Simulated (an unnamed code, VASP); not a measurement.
# AlGa8N9 (Al0.1Ga0.9N, wurtzite) in two plane-wave programs

Wanted: the spread between two codes on one cell, functional and k mesh. The cell is invented: As first built, before any earlier steps moved the atoms or strained the cell (in the runner's words): 3x3x2 conventional cells of the GaN type (72 atoms: 36 N, 4 Al, 32 Ga); Ga/Al share their sites, the best of 600 random draws by like-pair counts in two shells; start lattice by linear mixing of the end members' cells; atoms moved at random by 0.02 A. It may not be a known or stable phase. Of the first pair: The structure shown is the start of the unnamed-code relaxation below; VASP solves that cell, so the two are compared at the walk's first step.

Main program and level: unnamed code; plane waves, with VASP 6.6.1 beside it; PBE.

## (1) The structure

The cell holds 72 atoms: 36 N, 4 Al and 32 Ga. Cell: a = 9.520 Å, b = 9.520 Å, c = 10.295 Å, α = 90.0°, β = 90.0°, γ = 120.0°. It derives from GaN (GaN type, space group 186), repeated 3×3×2. As first built, before any earlier steps moved the atoms or strained the cell (in the runner's words): 3x3x2 conventional cells of the GaN type (72 atoms: 36 N, 4 Al, 32 Ga); Ga/Al share their sites, the best of 600 random draws by like-pair counts in two shells; start lattice by linear mixing of the end members' cells; atoms moved at random by 0.02 A.

Structure file:

```xyz
72
Lattice="9.5199 0.0000 0.0000 -4.7599 8.2445 0.0000 0.0000 0.0000 10.2950" Properties=species:S:1:pos:R:3 pbc="T T T"
N     0.0023    1.8290    1.9380
N     1.5896    0.9033    4.5019
N     0.0045    1.8440    7.0430
N     1.5738    0.9139    9.6380
N    -1.5700    4.5854    1.9038
N     0.0188    3.6416    4.5059
N    -1.5839    4.5911    7.0660
N    -0.0125    3.6691    9.6346
N    -3.1885    7.3385    1.8883
N    -1.5652    6.3908    4.5209
N    -3.1799    7.3174    7.0451
N    -1.5716    6.3768    9.6312
N     3.1583    1.7839    1.9423
N     4.7801    0.9199    4.4905
N     3.2052    1.8334    7.0805
N     4.7641    0.9048    9.6523
N     1.5476    4.5809    1.9059
N     3.1945    3.6648    4.5127
N     1.5739    4.5956    7.0771
N     3.1689    3.6716    9.6346
N     0.0351    7.3027    1.9305
N     1.5991    6.4399    4.4791
N    -0.0333    7.3158    7.0972
N     1.5780    6.4132    9.6453
N     6.3463    1.8238    1.9444
N     7.9173    0.9583    4.4816
N     6.3449    1.8347    7.0719
N     7.9183    0.9472    9.6284
N     4.6995    4.6055    1.9223
N     6.3622    3.6871    4.5276
N     4.7509    4.5527    7.0765
N     6.3659    3.6933    9.6096
N     3.1878    7.3659    1.9727
N     4.8013    6.4013    4.4834
N     3.1735    7.3352    7.0709
N     4.7509    6.4239    9.6496
Al    0.0039    3.6950    7.7333
Al   -0.0197    7.3732    5.1532
Al    1.6109    6.4021    7.6963
Al    4.7822    6.3971    7.7154
Ga   -0.0094    1.8460    0.0084
Ga    1.5745    0.8977    2.5567
Ga    0.0523    1.8482    5.1344
Ga    1.5877    0.9120    7.7193
Ga   -1.5792    4.5749   10.2674
Ga    0.0021    3.7037    2.5937
Ga   -1.5691    4.5866    5.1505
Ga   -3.1726    7.3448    0.0093
Ga   -1.5913    6.4053    2.5690
Ga   -3.1750    7.3387    5.1303
Ga   -1.5649    6.4398    7.7252
Ga    3.2123    1.8135   10.2492
Ga    4.7464    0.9135    2.5411
Ga    3.1985    1.8090    5.0980
Ga    4.7932    0.8945    7.7198
Ga    1.5952    4.5472   10.2888
Ga    3.1290    3.6593    2.5752
Ga    1.5737    4.5808    5.1227
Ga    3.1404    3.6711    7.7310
Ga    0.0009    7.3091   10.2753
Ga    1.5874    6.4115    2.5533
Ga    6.3143    1.8390    0.0259
Ga    7.9604    0.9116    2.5527
Ga    6.3415    1.7873    5.1424
Ga    7.9131    0.8992    7.6954
Ga    4.7785    4.5404   10.2916
Ga    6.3230    3.6450    2.5819
Ga    4.7601    4.5642    5.1613
Ga    6.3396    3.6662    7.7206
Ga    3.1614    7.3270   10.2905
Ga    4.7600    6.3971    2.5934
Ga    3.1859    7.3195    5.1653
```

## (2) the unnamed code: relaxation, PBE

The unnamed code runs on its default PAW (the set named soft_2) files.

The two programs are compared at the cell with which this relaxation starts, whose forces are those of its first step.

Input file input.yaml:

```yaml
crystal:
  lattice:
    - [9.5199, 0.0, 0.0]
    - [-4.75995, 8.24448, 0.0]
    - [0.0, 0.0, 10.295]
  atoms:
    - { symbol: "N", position: [0.11117, 0.22185, 0.18825] }
    - { symbol: "N", position: [0.22176, 0.10957, 0.43729] }
    - { symbol: "N", position: [0.11231, 0.22367, 0.68412] }
    - { symbol: "N", position: [0.22074, 0.11085, 0.93618] }
    - { symbol: "N", position: [0.11317, 0.55618, 0.18492] }
    - { symbol: "N", position: [0.22283, 0.4417, 0.43768] }
    - { symbol: "N", position: [0.11206, 0.55687, 0.68635] }
    - { symbol: "N", position: [0.22121, 0.44504, 0.93585] }
    - { symbol: "N", position: [0.11013, 0.89011, 0.18342] }
    - { symbol: "N", position: [0.22317, 0.77516, 0.43914] }
    - { symbol: "N", position: [0.10975, 0.88755, 0.68432] }
    - { symbol: "N", position: [0.22164, 0.77346, 0.93552] }
    - { symbol: "N", position: [0.43995, 0.21638, 0.18866] }
    - { symbol: "N", position: [0.55791, 0.11158, 0.43618] }
    - { symbol: "N", position: [0.44787, 0.22238, 0.68776] }
    - { symbol: "N", position: [0.55531, 0.10975, 0.93757] }
    - { symbol: "N", position: [0.44038, 0.55563, 0.18513] }
    - { symbol: "N", position: [0.55782, 0.44451, 0.43834] }
    - { symbol: "N", position: [0.44404, 0.55742, 0.68743] }
    - { symbol: "N", position: [0.55554, 0.44534, 0.93585] }
    - { symbol: "N", position: [0.44657, 0.88577, 0.18752] }
    - { symbol: "N", position: [0.55853, 0.78112, 0.43508] }
    - { symbol: "N", position: [0.44018, 0.88736, 0.68938] }
    - { symbol: "N", position: [0.5547, 0.77788, 0.93689] }
    - { symbol: "N", position: [0.77724, 0.22122, 0.18887] }
    - { symbol: "N", position: [0.88977, 0.11623, 0.43532] }
    - { symbol: "N", position: [0.77776, 0.22254, 0.68693] }
    - { symbol: "N", position: [0.88921, 0.11489, 0.93525] }
    - { symbol: "N", position: [0.77296, 0.55862, 0.18672] }
    - { symbol: "N", position: [0.89192, 0.44722, 0.43979] }
    - { symbol: "N", position: [0.77515, 0.55221, 0.68737] }
    - { symbol: "N", position: [0.89268, 0.44797, 0.93342] }
    - { symbol: "N", position: [0.78158, 0.89344, 0.19162] }
    - { symbol: "N", position: [0.89256, 0.77644, 0.43549] }
    - { symbol: "N", position: [0.77821, 0.88971, 0.68683] }
    - { symbol: "N", position: [0.88863, 0.77917, 0.93731] }
    - { symbol: Al, position: [0.2245, 0.44818, 0.75117] }
    - { symbol: Al, position: [0.44509, 0.89432, 0.50055] }
    - { symbol: Al, position: [0.55748, 0.77653, 0.74758] }
    - { symbol: Al, position: [0.8903, 0.77593, 0.74943] }
    - { symbol: Ga, position: [0.11097, 0.22391, 0.00082] }
    - { symbol: Ga, position: [0.21983, 0.10888, 0.24834] }
    - { symbol: Ga, position: [0.11758, 0.22417, 0.49873] }
    - { symbol: Ga, position: [0.22209, 0.11062, 0.74981] }
    - { symbol: Ga, position: [0.11157, 0.55491, 0.99732] }
    - { symbol: Ga, position: [0.22484, 0.44923, 0.25194] }
    - { symbol: Ga, position: [0.11334, 0.55632, 0.50029] }
    - { symbol: Ga, position: [0.11218, 0.89088, 0.0009] }
    - { symbol: Ga, position: [0.2213, 0.77692, 0.24954] }
    - { symbol: Ga, position: [0.11155, 0.89013, 0.49833] }
    - { symbol: Ga, position: [0.22617, 0.7811, 0.75038] }
    - { symbol: Ga, position: [0.44741, 0.21996, 0.99555] }
    - { symbol: Ga, position: [0.55398, 0.1108, 0.24683] }
    - { symbol: Ga, position: [0.44569, 0.21942, 0.49519] }
    - { symbol: Ga, position: [0.55774, 0.1085, 0.74986] }
    - { symbol: Ga, position: [0.44334, 0.55155, 0.9994] }
    - { symbol: Ga, position: [0.5506, 0.44385, 0.25014] }
    - { symbol: Ga, position: [0.44312, 0.55562, 0.49759] }
    - { symbol: Ga, position: [0.55252, 0.44528, 0.75095] }
    - { symbol: Ga, position: [0.44337, 0.88655, 0.99809] }
    - { symbol: Ga, position: [0.55558, 0.77767, 0.24801] }
    - { symbol: Ga, position: [0.7748, 0.22306, 0.00252] }
    - { symbol: Ga, position: [0.89147, 0.11057, 0.24796] }
    - { symbol: Ga, position: [0.77453, 0.21679, 0.4995] }
    - { symbol: Ga, position: [0.88575, 0.10907, 0.74749] }
    - { symbol: Ga, position: [0.77731, 0.55072, 0.99967] }
    - { symbol: Ga, position: [0.88524, 0.44211, 0.25079] }
    - { symbol: Ga, position: [0.77682, 0.55361, 0.50134] }
    - { symbol: Ga, position: [0.88828, 0.44469, 0.74994] }
    - { symbol: Ga, position: [0.77644, 0.88872, 0.99956] }
    - { symbol: Ga, position: [0.88797, 0.77592, 0.25191] }
    - { symbol: Ga, position: [0.77856, 0.88781, 0.50173] }
kpoints:
  mp_grid: { grid: [2, 2, 2] }
hamiltonian:
  xc: pbe
scf:
  occupations: { method: fixed }
output:
  forces: true
  stress: true
relax:
  f_tol: 0.02
  max_steps: 45
  cell: { stress_tol: 0.1 }
```

Command:

```
dft run input.yaml --threads 4 --pin off --max-ram 15360MiB --backend cpu --events-out ev --progress --plain --runs-dir out
```

Numbers of over 12 decimals in the logs are rounded to 6 here.

Output:

```text
The last accepted step is kept in <dir> (removed where the run ends without a failure and the disk answers)
Engine: dft, aarch64-unknown-linux-gnu
Pseudopotentials: kind: paw
Pseudopotential: N, paw, valence charge 5, recommended cutoff 420 eV (normal), N.paw
Pseudopotential: Al, paw, valence charge 3, recommended cutoff 420 eV (normal), Al.paw
Pseudopotential: Ga, paw, valence charge 13, recommended cutoff 420 eV (normal), Ga.paw
Functional definition: PBE
  parameter kappa = 0.804
  parameter beta = 0.066725
  exchange = pbe_x(kappa = kappa, mu = beta*pi^2/3)
  correlation = pbe_c(beta = beta)
Crystal: 72 atoms, lattice volume = 808.020 Å³
Basis set: ecut = 420 eV, 15863 PW (Γ), exchange–correlation on 128×128×144 points (8 copies of the dense FFT grid, shifted against one another)
Bands: 376, of which v1, the nominal top of the filled ones, is band 304 counted from 1 (303 counted from 0)
Symmetry: 1 space group operations
Space group: P1 (ITA 1), of the structure as read, at distance tolerance 9.3e-5 Å
k-points: 8
Non-local potential: N, projectors of the file, l = 0: 2, l = 1: 2, l = 2: 1
Non-local potential: Al, projectors of the file, l = 0: 2, l = 1: 2, l = 2: 1
Non-local potential: Ga, projectors of the file, l = 0: 2, l = 1: 2, l = 2: 3, l = 3: 1
PAW form: soft (Blöchl's): semilocal exchange-correlation on the pseudo side does not see the compensation charge
PAW one-centre angular grid: N, 110 points (default); XC on 64 Gauss nodes
PAW one-centre angular grid: Al, 110 points (default); XC on 64 Gauss nodes
PAW one-centre angular grid: Ga, 590 points (default); XC on 64 Gauss nodes
Initial density: superposition of atomic densities (neutral atoms: chi_scale 0, normalization atom), corrected by the library's trained network
Initial wavefunctions: pseudopotential atomic-orbital guess
Functional: x = pbe(κ = 0.804, μ = 0.219515), c = pbe(β = 0.066725)
SCF iter   1: F=—  HF=-137068.316517 eV  |F-HF|=—  |Δ(HF+E_count)|=         —  Δρ=1.03e-3  dr2=1.07e-2  ethr=1.77e-3  ⟨swp⟩=5.0  Hψ=8668  notcnv=0  defer=554
preconditioner: auto → Resta (q_TF=auto, 2.602 Å⁻¹)  ε∞=4.8  [insulator: Δε(μ)=2.148 eV  Ē_g=16.497 eV  n_scr=236 (ndim 8)  ℏωp=32.2 eV  f_vac=0.003  ε∞_Penn≈4.8]
SCF iter   2: F=—  HF=-137068.322590 eV  |F-HF|=—  |Δ(HF+E_count)|=   6.07e-3  Δρ=5.62e-4  dr2=2.26e-3  ethr=1.75e-6  ⟨swp⟩=2.0  Hψ=5696  notcnv=0  defer=560
SCF iter   3: F=—  HF=-137068.324433 eV  |F-HF|=—  |Δ(HF+E_count)|=   1.84e-3  Δρ=2.42e-4  dr2=5.79e-4  ethr=3.72e-7  ⟨swp⟩=2.0  Hψ=4637  notcnv=0  defer=560
SCF iter   4: F=—  HF=-137068.324719 eV  |F-HF|=—  |Δ(HF+E_count)|=   2.86e-4  Δρ=7.05e-5  dr2=5.09e-5  ethr=9.52e-8  ⟨swp⟩=2.0  Hψ=4896  notcnv=0  defer=547
SCF iter   5: F=—  HF=-137068.324795 eV  |F-HF|=—  |Δ(HF+E_count)|=   7.59e-5  Δρ=3.75e-5  dr2=9.11e-6  ethr=8.38e-9  ⟨swp⟩=2.0  Hψ=4896  notcnv=0  defer=542
SCF iter   6: F=—  HF=-137068.324799 eV  |F-HF|=—  |Δ(HF+E_count)|=   4.52e-6  Δρ=1.14e-5  dr2=9.71e-7  ethr=1.50e-9  ⟨swp⟩=2.0  Hψ=4892  notcnv=0  defer=542
SCF iter   7: F=—  HF=-137068.324800 eV  |F-HF|=—  |Δ(HF+E_count)|=   6.32e-7  Δρ=4.03e-6  dr2=1.14e-7  ethr=1.60e-10  ⟨swp⟩=2.0  Hψ=4901  notcnv=0  defer=543
SCF iter   8: F=-137068.324800 eV  HF=-137068.324800 eV  |F-HF|=2.99e-8  |Δ(HF+E_count)|=   6.67e-8  Δρ=2.29e-6  dr2=4.31e-8  ethr=1.64e-11  ⟨swp⟩=3.1  Hψ=7906  notcnv=0
SCF 1 converged in 8 iterations: F = -137068.324800 eV  dr2 = 4.31e-8
  greatest PAW one-centre occupation: 0.995 electrons in one spin orbital (limit 2), on the Ga atom at site 50 (counted from 0), in its partial waves of l = 2
relax step   1: F+E_penalty+E_count = -137068.32480011 eV  Δ(F+E_penalty+E_count) = +0.000e0 eV  max|allowed force component| = 1.891e0 eV/Å  Δτ_max = 0.0000 Å  P = +7.209 GPa  Ω = 808.020 Å³  (8 SCF iters, dr2 threshold 1.00e-7 eV, accepted)
Crystal: 72 atoms, lattice volume = 825.624 Å³
Basis set: ecut = 420 eV, 16181 PW (Γ), exchange–correlation on 128×128×144 points (8 copies of the dense FFT grid, shifted against one another)
Initial density: handed on by an earlier stage of this run
Initial wavefunctions: those handed on with the density
iter 1 solved again at ethr=5.52e-5 eV; its pass at ethr=3.10e-3 eV (dr2=3.36e-1 eV) is discarded
SCF iter   1: F=—  HF=-137069.786783 eV  |F-HF|=—  |Δ(HF+E_count)|=         —  Δρ=7.26e-3  dr2=3.41e-1  ethr=5.52e-5  ⟨swp⟩=2.0  Hψ=9982  notcnv=0  defer=560
preconditioner: auto → Resta (q_TF=auto, 2.593 Å⁻¹)  ε∞=4.8  [insulator: Δε(μ)=1.990 eV  Ē_g=16.342 eV  n_scr=236 (ndim 8)  ℏωp=31.9 eV  f_vac=0.008  ε∞_Penn≈4.8]
SCF iter   2: F=—  HF=-137069.705064 eV  |F-HF|=—  |Δ(HF+E_count)|=   8.17e-2  Δρ=2.98e-3  dr2=4.64e-2  ethr=5.52e-5  ⟨swp⟩=2.0  Hψ=4895  notcnv=0  defer=560
SCF iter   3: F=—  HF=-137069.697801 eV  |F-HF|=—  |Δ(HF+E_count)|=   7.26e-3  Δρ=1.06e-3  dr2=7.59e-3  ethr=7.64e-6  ⟨swp⟩=2.0  Hψ=3301  notcnv=0  defer=560
[...]
atom  31  N     -0.00005730    -0.00023762     0.00025473
  atom  32  N      0.00005544     0.00014707    -0.00004144
  atom  33  N      0.00001701     0.00020396    -0.00007391
  atom  34  N     -0.00008640     0.00029005     0.00025377
  atom  35  N     -0.00025848     0.00042918     0.00063384
  atom  36  N      0.00001428     0.00002596    -0.00046134
  atom  37  Al     0.00007827    -0.00007206    -0.00020098
  atom  38  Al    -0.00006131     0.00036411     0.00014175
  atom  39  Al    -0.00033724     0.00033431    -0.00085533
  atom  40  Al    -0.00014874    -0.00008588    -0.00065975
  atom  41  Ga    -0.00021125     0.00002555     0.00026615
  atom  42  Ga     0.00000090     0.00011026     0.00001764
  atom  43  Ga     0.00011052    -0.00009615    -0.00026294
  atom  44  Ga     0.00016251     0.00003086    -0.00029245
  atom  45  Ga    -0.00017267     0.00011645     0.00025201
  atom  46  Ga     0.00001923     0.00013190     0.00051422
  atom  47  Ga    -0.00025307    -0.00005934    -0.00009526
  atom  48  Ga     0.00001923     0.00006867     0.00029951
  atom  49  Ga    -0.00017014    -0.00000030    -0.00010855
  atom  50  Ga    -0.00012210     0.00022190    -0.00038801
  atom  51  Ga     0.00013709     0.00022774     0.00031284
  atom  52  Ga     0.00015627    -0.00010223    -0.00008416
  atom  53  Ga    -0.00023902    -0.00011150     0.00007369
  atom  54  Ga    -0.00002241     0.00021098    -0.00009433
[...]
atom  65  Ga    -0.00007456    -0.00023502    -0.00037879
  atom  66  Ga     0.00017444    -0.00034352     0.00030984
  atom  67  Ga     0.00007786    -0.00023067    -0.00001244
  atom  68  Ga    -0.00007597    -0.00022014     0.00000204
  atom  69  Ga    -0.00004782    -0.00026206    -0.00000303
  atom  70  Ga    -0.00020241    -0.00023851     0.00023268
  atom  71  Ga    -0.00001966    -0.00005088     0.00049538
  atom  72  Ga     0.00012611    -0.00019475    -0.00008697
  max |Σ_I F_I| component: 2.81e-5 eV/Å
--- Stress (GPa, compression-positive) ---
        0.006778       0.000316      -0.000027
        0.000315       0.006585      -0.000357
       -0.000028      -0.000350       0.007388
  P = ⅓ Tr σ = 0.0069 GPa (0.069 kbar)
--- Relaxed structure (5 steps of the walk, 5 accepted, 2 SCFs on fresh bases) ---
  F+E_penalty+E_count = -137070.18047676 eV   max|allowed force component| = 8.557e-4 eV/Å   (the final SCF, on the basis selected at the relaxed cell)
  cell:  # Å, volume = 837.3544 Å³
    - [9.623524, 0.000396309, 0.000171481]
    - [-4.811419, 8.334032, 0.000107206]
    - [0.000185443, 0.000240936, 10.440221]
  atoms:
    - { symbol: N, position: [0.111301, 0.222450, 0.186817] }
    - { symbol: N, position: [0.221868, 0.110759, 0.437935] }
    - { symbol: N, position: [0.114026, 0.227830, 0.689302] }
    - { symbol: N, position: [0.222388, 0.110949, 0.937551] }
    - { symbol: N, position: [0.111615, 0.555760, 0.187102] }
    - { symbol: N, position: [0.222649, 0.444441, 0.437299] }
    - { symbol: N, position: [0.113997, 0.552502, 0.688967] }
    - { symbol: N, position: [0.222311, 0.444367, 0.931925] }
    - { symbol: N, position: [0.111017, 0.888289, 0.187183] }
    - { symbol: N, position: [0.228009, 0.780560, 0.440080] }
    - { symbol: N, position: [0.105553, 0.885848, 0.689311] }
    - { symbol: N, position: [0.222722, 0.777890, 0.936403] }
    - { symbol: N, position: [0.444765, 0.222045, 0.188144] }
    - { symbol: N, position: [0.552539, 0.104863, 0.439520] }
    - { symbol: N, position: [0.444641, 0.222260, 0.687533] }
    - { symbol: N, position: [0.555461, 0.110636, 0.936748] }
    - { symbol: N, position: [0.444629, 0.556125, 0.186180] }
    - { symbol: N, position: [0.555484, 0.444923, 0.438401] }
    - { symbol: N, position: [0.441527, 0.558306, 0.690850] }
    - { symbol: N, position: [0.555566, 0.444283, 0.937447] }
    - { symbol: N, position: [0.444637, 0.888426, 0.186592] }
    - { symbol: N, position: [0.552968, 0.780353, 0.439507] }
    - { symbol: N, position: [0.447470, 0.885862, 0.683560] }
    - { symbol: N, position: [0.555421, 0.777947, 0.930825] }
[...]
- { symbol: N, position: [0.777964, 0.555798, 0.186902] }
    - { symbol: N, position: [0.889188, 0.444671, 0.438057] }
    - { symbol: N, position: [0.780669, 0.561007, 0.689342] }
    - { symbol: N, position: [0.888999, 0.444276, 0.937544] }
    - { symbol: N, position: [0.777168, 0.888149, 0.186218] }
    - { symbol: N, position: [0.888828, 0.777976, 0.437561] }
    - { symbol: N, position: [0.774913, 0.882921, 0.690998] }
    - { symbol: N, position: [0.889057, 0.777753, 0.931993] }
    - { symbol: Al, position: [0.223180, 0.445122, 0.748434] }
    - { symbol: Al, position: [0.444793, 0.888485, 0.499641] }
    - { symbol: Al, position: [0.555225, 0.777320, 0.747083] }
    - { symbol: Al, position: [0.888205, 0.777760, 0.748547] }
    - { symbol: Ga, position: [0.111678, 0.223120, -0.00214739] }
    - { symbol: Ga, position: [0.221949, 0.110820, 0.248911] }
    - { symbol: Ga, position: [0.111447, 0.222571, 0.500076] }
    - { symbol: Ga, position: [0.221504, 0.110902, 0.748953] }
    - { symbol: Ga, position: [0.111929, 0.555320, 0.997810] }
    - { symbol: Ga, position: [0.222657, 0.444552, 0.248799] }
    - { symbol: Ga, position: [0.112236, 0.556014, 0.499906] }
    - { symbol: Ga, position: [0.110414, 0.888080, -0.00213571] }
    - { symbol: Ga, position: [0.222876, 0.777888, 0.249930] }
    - { symbol: Ga, position: [0.111403, 0.888443, 0.499973] }
    - { symbol: Ga, position: [0.223277, 0.777328, 0.747560] }
    - { symbol: Ga, position: [0.444696, 0.221961, 0.999034] }
    - { symbol: Ga, position: [0.555197, 0.110062, 0.250023] }
    - { symbol: Ga, position: [0.444545, 0.221309, 0.498924] }
    - { symbol: Ga, position: [0.555198, 0.109224, 0.747937] }
    - { symbol: Ga, position: [0.444200, 0.556386, 0.996659] }
    - { symbol: Ga, position: [0.555655, 0.444933, 0.248891] }
    - { symbol: Ga, position: [0.444209, 0.556578, 0.500909] }
    - { symbol: Ga, position: [0.555604, 0.445968, 0.748822] }
    - { symbol: Ga, position: [0.445002, 0.888201, 0.997799] }
    - { symbol: Ga, position: [0.555486, 0.777738, 0.249868] }
    - { symbol: Ga, position: [0.777562, 0.221914, -0.000996632] }
    - { symbol: Ga, position: [0.888937, 0.110442, 0.248851] }
    - { symbol: Ga, position: [0.776985, 0.221244, 0.498878] }
    - { symbol: Ga, position: [0.889029, 0.110101, 0.748772] }
    - { symbol: Ga, position: [0.778349, 0.556443, 0.997903] }
    - { symbol: Ga, position: [0.889162, 0.444706, 0.248901] }
    - { symbol: Ga, position: [0.778100, 0.556008, 0.500186] }
    - { symbol: Ga, position: [0.889834, 0.445158, 0.748861] }
    - { symbol: Ga, position: [0.776918, 0.887611, 0.996684] }
    - { symbol: Ga, position: [0.888743, 0.777773, 0.248894] }
    - { symbol: Ga, position: [0.776706, 0.888051, 0.500929] }
```

Elapsed: 4.9 min, on 4 threads of Arm Neoverse V2, shared host; peak memory 6.7 GiB.

The column dr2 measures how far the density is from self-consistency, as an energy; F and HF (Harris–Foulkes) agree once it is small.

(Part 1 of 2 ends here.)

[Lines on the potential files, build, host, timing and source positions are cut from VASP's logs without a mark.]

[Logs are printed without paths, hosts, clocks, repeated set-up lines and the standing remarks that a program may print on its own settings, such as how far it seeks lower states.]

[Hosts, paths, dates, database ids (printed as entryN), source tags and the programs' standing remarks are cut or masked in the printed files.]

[VASP runs that did not converge can be left out without a line of their own.]
